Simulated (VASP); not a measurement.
# HfCo (Pm-3m) in VASP: a series of runs

Runs on HfCo. Level: PBEsol. Tasks: single point, relaxation of cell and atoms.

Program: VASP 6.6.1. These are calculated values, not measurements. Logs are shortened: lines on timing, memory, paths and dates and some standing lists are left out, and cuts for length are marked.

**1. Starting point**

The structure is cubic, space group Pm-3m (No. 221). Conventional cell: a = 3.116 Å, b = 3.116 Å, c = 3.116 Å, α = 90.00°, β = 90.00°, γ = 90.00°. Around Hf (site symmetry m-3m) lie 8 Co at 2.70 Å. Co (site symmetry m-3m) has 8 Hf at 2.70 Å as nearest neighbours.

**2. Single point, PBEsol, collinear spin, typed start**

INCAR reads:

```
SYSTEM = HfCo
ALGO = Normal ; EDIFF = 1E-7
ENCUT = 520 ; GGA = PS
ISIF = 2 ; ISMEAR = -1
ISPIN = 2 ; LASPH = .TRUE.
LCHARG = .FALSE. ; LMAXMIX = 4
LORBIT = 11 ; LREAL = .FALSE.
LWAVE = .FALSE. ; MAGMOM = 0 1.8
NBANDS = 20 ; NELM = 150
PREC = Accurate ; SIGMA = 0.1
```

KPOINTS reads:

```
k-points
0
G
  7 7 7
  0 0 0
```

POSCAR reads:

```
HfCo
1.0
    3.1159800452      0.0000000000      0.0000000000
    0.0000000000      3.1159800452      0.0000000000
    0.0000000000      0.0000000000      3.1159800452
Hf Co
1 1
Direct
    0.5000000000      0.5000000000      0.5000000000
    0.0000000000      0.0000000000      0.0000000000
```

Potentials or basis: VASP PAW PBE potentials, release 64 (Hf_pv, Co).

Run with:

```bash
$ cat potpaw_PBE.64/Hf_pv/POTCAR potpaw_PBE.64/Co/POTCAR > POTCAR
$ mpirun -np 1 vasp_std > vasp.out
```

OUTCAR:

```text
SYSTEM = HfCo
   EDIFF = 1E-7
   ENCUT = 520
   GGA = PS
   ISIF = 2
   ISMEAR = -1
   ISPIN = 2
   LASPH = .TRUE.
   LORBIT = 11
   LREAL = .FALSE.
   NELM = 150
   PREC = Accurate

 ion  position               nearest neighbor table
   1  0.500  0.500  0.500-   2 2.70   2 2.70   2 2.70   2 2.70   2 2.70   2 2.70   2 2.70   2 2.70

   2  0.000  0.000  0.000-   1 2.70   1 2.70   1 2.70   1 2.70   1 2.70   1 2.70   1 2.70   1 2.70

  LATTYP: Found a simple cubic cell.
 ALAT       =     3.1159800452

  Lattice vectors:

 A1 = (   3.1159800452,   0.0000000000,   0.0000000000)
 A2 = (   0.0000000000,   3.1159800452,   0.0000000000)
 A3 = (   0.0000000000,   0.0000000000,   3.1159800452)

Analysis of symmetry for initial positions (statically):
=====================================================================
 Subroutine PRICEL returns:
 Original cell was already a primitive cell.

 Routine SETGRP: Setting up the symmetry group for a
 simple cubic supercell.

 Subroutine GETGRP returns: Found 48 space group operations
[... 9 lines left out ...]

 Routine SETGRP: Setting up the symmetry group for a
 simple cubic supercell.

 Subroutine GETGRP returns: Found 48 space group operations
 (whereof 48 operations were pure point group operations)
 out of a pool of 48 trial point group operations.

The dynamic configuration has the point symmetry O_h .

Analysis of structural, dynamic, and magnetic symmetry:
=====================================================================
 Subroutine PRICEL returns:
 Original cell was already a primitive cell.

 Routine SETGRP: Setting up the symmetry group for a
 simple cubic supercell.

 Subroutine GETGRP returns: Found 48 space group operations
 (whereof 48 operations were pure point group operations)
 out of a pool of 48 trial point group operations.

The overall configuration has the point symmetry O_h .

 Subroutine INISYM returns: Found 48 space group operations
[... 5 lines left out ...]
                                     Primitive cell

  volume of cell :      30.2541

  direct lattice vectors                    reciprocal lattice vectors
     3.115980045  0.000000000  0.000000000     0.320926317  0.000000000  0.000000000
     0.000000000  3.115980045  0.000000000     0.000000000  0.320926317  0.000000000
     0.000000000  0.000000000  3.115980045     0.000000000  0.000000000  0.320926317

  length of vectors
     3.115980045  3.115980045  3.115980045     0.320926317  0.320926317  0.320926317

  position of ions in fractional coordinates (direct lattice)
     0.500000000  0.500000000  0.500000000
     0.000000000  0.000000000  0.000000000

  ion indices of the primitive-cell ions
   primitive index   ion index
                 1           1
                 2           2

----------------------------------------------------------------------------------------

 KPOINTS: k-points

Automatic generation of k-mesh.
 Grid dimensions read from file:
 generate k-points for:    7    7    7

 Generating k-lattice:

  Cartesian coordinates                     Fractional coordinates (reciprocal lattice)
     0.045846617  0.000000000  0.000000000     0.142857143  0.000000000  0.000000000
     0.000000000  0.045846617  0.000000000     0.000000000  0.142857143  0.000000000
     0.000000000  0.000000000  0.045846617     0.000000000  0.000000000  0.142857143

  Length of vectors
     0.045846617  0.045846617  0.045846617

  Shift w.r.t. Gamma in fractional coordinates (k-lattice)
     0.000000000  0.000000000  0.000000000

 Subroutine IBZKPT returns following result:
 ===========================================

 Found     20 irreducible k-points:

 Following reciprocal coordinates:
            Coordinates               Weight
  0.000000  0.000000  0.000000      1.000000
  0.142857  0.000000  0.000000      6.000000
  0.285714  0.000000  0.000000      6.000000
  0.428571  0.000000  0.000000      6.000000
  0.142857  0.142857  0.000000     12.000000
  0.285714  0.142857  0.000000     24.000000
[... 12 lines left out ...]
  0.428571  0.428571  0.285714     24.000000
  0.428571  0.428571  0.428571      8.000000
   k-points           NKPTS =     20   k-points in BZ     NKDIM =     20   number of bands    NBANDS=     20
   number of dos      NEDOS =    301   number of ions     NIONS =      2
   total plane-waves  NPLWV =  13824
   dimension x,y,z NGX =    24 NGY =   24 NGZ =   24
   dimension x,y,z NGXF=    48 NGYF=   48 NGZF=   48
   ions per type =               1   1
   NGX,Y,Z   is equivalent  to a cutoff of  12.80, 12.80, 12.80 a.u.
   NGXF,Y,Z  is equivalent  to a cutoff of  25.61, 25.61, 25.61 a.u.
 SYSTEM =  HfCo
   PREC   = accura    normal or accurate (medium, high low for compatibility)
   ISTART =      0    job   : 0-new  1-cont  2-samecut
   ICHARG =      2    charge: 1-file 2-atom 10-const
   ISPIN  =      2    spin polarized calculation?
   LNONCOLLINEAR =      F non collinear calculations
   LSORBIT =      F    spin-orbit coupling
   LASPH  =      T    aspherical Exc in radial PAW
   ENCUT  =  520.0 eV  38.22 Ry    6.18 a.u.   5.79  5.79  5.79*2*pi/ulx,y,z
   NELM   =    150;   NELMIN=  2; NELMDL= -5     # of ELM steps
   EDIFF  = 0.1E-06   stopping-criterion for ELM
   LREAL  =      F    real-space projection
   EDIFFG = 0.1E-05   stopping-criterion for IOM
   NSW    =      0    number of steps for IOM
   IBRION =     -1    ionic relax: 0-MD 1-quasi-New 2-CG
   NFREE  =      0    steps in history (QN), initial steepest desc. (CG)
   ISIF   =      2    stress and relaxation
   ISYM   =      2    0-nonsym 1-usesym 2-fastsym
   POTIM  = 0.5000    time-step for ionic-motion
   TEBEG  =    0.0;   TEEND  =   0.0 temperature during run
   PSTRESS=    0.0 pullay stress
   NELECT =      19.0000    total number of electrons
   NUPDOWN=      -1.0000    fix difference up-down
   EMIN   =  10.00;   EMAX   =-10.00  energy-range for DOS
   EFERMI =   0.00;   METHOD = LEGACY
   ISMEAR =    -1;   SIGMA  =   0.10  broadening in eV -4-tet -1-fermi 0-gaus
   EFERMI_NEDOS =   21; number of points for ismear=-14 and -15
   IALGO  =     38    algorithm
   IMIX   =      4    mixing-type and parameters
     AMIX     =   0.40;   BMIX     =  1.00
     AMIX_MAG =   1.60;   BMIX_MAG =  1.00
  volume/ion in A,a.u.               =      15.13       102.08
  Fermi-wavevector in a.u.,A,eV,Ry     =   1.401946  2.649294 26.741615  1.965453
  Thomas-Fermi vector in A             =   2.524757
   LORBIT       =     11    0 simple, 1 ext, 2 COOP (PROOUT), +10 PAW based schemes
   GGA     = PS    functional components
   LHFCALC =     F    Hartree Fock is set to
   AEXX    =    0.0000 exact exchange contribution
   IVDW    =     0    specifies the selected vdW correction
   LEPSILON=     F    determine dielectric tensor
   LRPA    =     F    only Hartree local field effects (RPA)
 spin polarized calculation
  energy-cutoff  :      520.00
  volume of cell :       30.25
 maximum number of plane-waves:       829
 NGX is ok and might be reduce to    24
   NGX = 11   NGY = 11   NGZ = 11

 number of electron      19.0000006 magnetization       0.2331557

 number of electron      19.0000003 magnetization      -0.5443999

 Free energy of the ion-electron system (eV)
  ---------------------------------------------------
  ext. energy  EPLUGINS =         0.00000000
  ---------------------------------------------------
  free energy    TOTEN  =       -19.08842491 eV

  energy without entropy =      -19.02564049  energy(sigma->0) =      -19.05703270

 E-fermi :   7.4311     XC(G=0): -12.6152

 val. band max:        7.3756163623   @ k =   0.4286   0.4286   0.2857
 cond. band min:       7.4378988218   @ k =   0.4286   0.1429   0.0000
 fundamental gap:      0.0622824595
 Fermi energy:         7.4311007407

 spin component 1

 k-point     1 :       0.0000    0.0000    0.0000
  band No.  band energies     occupation
      1     -22.8546      1.00000
      2     -22.8546      1.00000
      3     -22.8546      1.00000
      4      -0.9485      1.00000
      5       3.6094      1.00000
      6       3.6094      1.00000
[... 12 lines left out ...]
     19      23.8677      0.00000
     20      25.0015      0.00000

 k-point     2 :       0.1429    0.0000    0.0000
  band No.  band energies     occupation
      1     -22.9622      1.00000
      2     -22.8466      1.00000
      3     -22.8466      1.00000
      4      -0.5009      1.00000
      5       3.8185      1.00000
      6       3.8568      1.00000
[... 12 lines left out ...]
     19      22.4499      0.00000
     20      24.2815      0.00000

 k-point     3 :       0.2857    0.0000    0.0000
  band No.  band energies     occupation
      1     -23.1965      1.00000
      2     -22.8286      1.00000
      3     -22.8286      1.00000
      4       0.6933      1.00000
      5       4.2878      1.00000
      6       4.4122      1.00000
[... 12 lines left out ...]
     19      20.6126      0.00000
     20      23.8601      0.00000

 k-point     4 :       0.4286    0.0000    0.0000
  band No.  band energies     occupation
      1     -23.3776      1.00000
      2     -22.8140      1.00000
      3     -22.8140      1.00000
      4       2.2000      1.00000
      5       4.0927      1.00000
      6       5.2230      1.00000
[... 334 lines left out ...]
     19      20.4343      0.00000
     20      21.8026      0.00000

 k-point    19 :       0.4286    0.4286    0.2857
  band No.  band energies     occupation
      1     -23.2662      1.00000
      2     -23.2640      1.00000
      3     -23.0789      1.00000
      4       3.8030      1.00000
      5       4.7411      1.00000
      6       4.9946      1.00000
[... 12 lines left out ...]
     19      21.1953      0.00000
     20      22.3355      0.00000

 k-point    20 :       0.4286    0.4286    0.4286
  band No.  band energies     occupation
      1     -23.2470      1.00000
      2     -23.2455      1.00000
      3     -23.2455      1.00000
      4       4.5034      1.00000
      5       4.8573      1.00000
      6       4.8573      1.00000
[... 12 lines left out ...]
     19      20.5028      0.00000
     20      22.0174      0.00000
 Fermi energy:         7.4311007407

 spin component 2

 k-point     1 :       0.0000    0.0000    0.0000
  band No.  band energies     occupation
      1     -22.8331      1.00000
      2     -22.8331      1.00000
      3     -22.8331      1.00000
      4      -0.9506      1.00000
      5       3.2727      1.00000
      6       3.2727      1.00000
[... 12 lines left out ...]
     19      23.7709      0.00000
     20      24.8752      0.00000

 k-point     2 :       0.1429    0.0000    0.0000
  band No.  band energies     occupation
      1     -22.9401      1.00000
      2     -22.8251      1.00000
      3     -22.8251      1.00000
      4      -0.5033      1.00000
      5       3.4608      1.00000
      6       3.5055      1.00000
[... 12 lines left out ...]
     19      22.3578      0.00000
     20      24.1817      0.00000

 k-point     3 :       0.2857    0.0000    0.0000
  band No.  band energies     occupation
      1     -23.1733      1.00000
      2     -22.8071      1.00000
      3     -22.8071      1.00000
      4       0.6933      1.00000
      5       3.9405      1.00000
      6       3.9765      1.00000
[... 12 lines left out ...]
     19      20.4593      0.00000
     20      23.7902      0.00000

 k-point     4 :       0.4286    0.0000    0.0000
  band No.  band energies     occupation
      1     -23.3535      1.00000
      2     -22.7927      1.00000
      3     -22.7927      1.00000
      4       2.2167      1.00000
      5       3.8662      1.00000
      6       4.5888      1.00000
[... 337 lines left out ...]
 k-point    19 :       0.4286    0.4286    0.2857
  band No.  band energies     occupation
      1     -23.2422      1.00000
      2     -23.2400      1.00000
      3     -23.0559      1.00000
      4       3.6819      1.00000
      5       4.4721      1.00000
      6       4.7658      1.00000
[... 12 lines left out ...]
     19      21.1737      0.00000
     20      22.3371      0.00000

 k-point    20 :       0.4286    0.4286    0.4286
  band No.  band energies     occupation
      1     -23.2231      1.00000
      2     -23.2216      1.00000
      3     -23.2216      1.00000
      4       4.4289      1.00000
      5       4.7538      1.00000
      6       4.7538      1.00000
[... 12 lines left out ...]
     19      20.5215      0.00000
     20      21.9779      0.00000

------------------------ aborting loop because EDIFF is reached ----------------------------------------

  FORCE on cell =-STRESS in cart. coord.  units (eV):
  Direction    XX          YY          ZZ          XY          YZ          ZX
  --------------------------------------------------------------------------------------
  -------------------------------------------------------------------------------------
  Total       -0.2001025     -0.2001025     -0.2001025     -0.0000000     -0.0000000      0.0000000
  in kB      -10.5969059    -10.5969059    -10.5969059     -0.0000000     -0.0000000      0.0000000
  external PRESSURE =     -10.5969059 kB  Pullay stress =       0.0000000 kB

 VOLUME and BASIS-vectors are now :
 -----------------------------------------------------------------------------
  energy-cutoff  :      520.00
  volume of cell :       30.25
      direct lattice vectors                 reciprocal lattice vectors
     3.115980045  0.000000000  0.000000000     0.320926317  0.000000000  0.000000000
     0.000000000  3.115980045  0.000000000     0.000000000  0.320926317  0.000000000
     0.000000000  0.000000000  3.115980045     0.000000000  0.000000000  0.320926317

 POSITION                                       TOTAL-FORCE (eV/Angst)
 -----------------------------------------------------------------------------------
      1.55799      1.55799      1.55799         0.000000      0.000000      0.000000
      0.00000      0.00000      0.00000         0.000000      0.000000      0.000000
 -----------------------------------------------------------------------------------
    total drift:                                0.000000      0.000000     -0.000000

  FREE ENERGIE OF THE ION-ELECTRON SYSTEM (eV)
  ---------------------------------------------------
  free  energy   TOTEN  =       -19.0884249138 eV

  energy  without entropy=      -19.0256404869  energy(sigma->0) =      -19.05703270

 total charge

# of ion       s       p       d       tot
------------------------------------------
    1        0.408   6.533   1.611   8.551
    2        0.527   0.435   7.380   8.342
--------------------------------------------------
tot          0.935   6.968   8.990  16.893

 magnetization (x)

# of ion       s       p       d       tot
------------------------------------------
    1        0.001   0.019   0.037   0.057
    2       -0.025  -0.000  -0.593  -0.618
--------------------------------------------------
tot         -0.024   0.019  -0.556  -0.561
```

Run time: 31 s. Hardware: 1 thread of AMD EPYC 9R45 (Zen 5), shared host; peak memory 0.12 GiB.

What came out:

```
Free energy                                           : -19.0884 eV
Pressure                                              : -1.1 GPa
Band gap on the k mesh                                : none (metal or under the smearing width)
Net moment                                            : -0.54 μB per cell
Site moments                                          : Hf +0.06; Co -0.62 μB
Valence electrons inside the program's atomic spheres : Hf 8.55; Co 8.34
```

Caveat: the PAW data sets were made with another functional, which shifts forces and pressure a little. Spin-orbit coupling is left out, which matters for the levels of Hf.

(Continued in part 2 of 2.)
